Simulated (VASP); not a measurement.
IrRh3: single point with PBEsol

Crystal: IrRh3.

```
Ir Rh
1.0
     3.81706    0.00000    0.00000
     0.00000    3.81706    0.00000
     0.00000    0.00000    3.81706
Ir Rh
1 3
Direct
  0.00000 0.00000 0.00000
  0.00000 0.50000 0.50000
  0.50000 0.00000 0.50000
  0.50000 0.50000 0.00000
```

```yaml
Program: VASP 6.6.1
Task: single point
Functional: PBEsol
Potentials_or_basis: VASP PAW PBE potentials, release 64 (Ir, Rh_pv)
Cutoff: 500 eV
k_mesh: 7 × 7 × 7
Occupations: methfessel-paxton, width 0.2 eV
Spin: no spin polarisation
```

| Quantity | Value |
| --- | --- |
| Pressure | -6.0 GPa |
| Band gap on the k mesh | zero (bands 27 and 28 overlap by 1.72 eV) |

Levels at points of the mesh, in eV from the Fermi level:
| k point | band 23 | band 24 | band 25 | band 26 | band 27 | band 28 | band 29 | band 30 | band 31 | band 32 |
| --- | --- | --- | --- | --- | --- | --- | --- | --- | --- | --- |
| (0.00, 0.00, 0.00) | 0.81 | 0.81 | 0.89 | 0.89 | 0.89 | 1.41 | 1.41 | 1.41 | 2.85 | 2.85 |

Wall time 23 s on 1 thread of Intel Xeon 8481C, on a shared host, peak memory 0.17 GiB.

Caveat: the cell stands under tension; the PAW data sets were made with another functional, which shifts forces and pressure a little; spin-orbit coupling is left out, which moves the levels of the heavy elements.
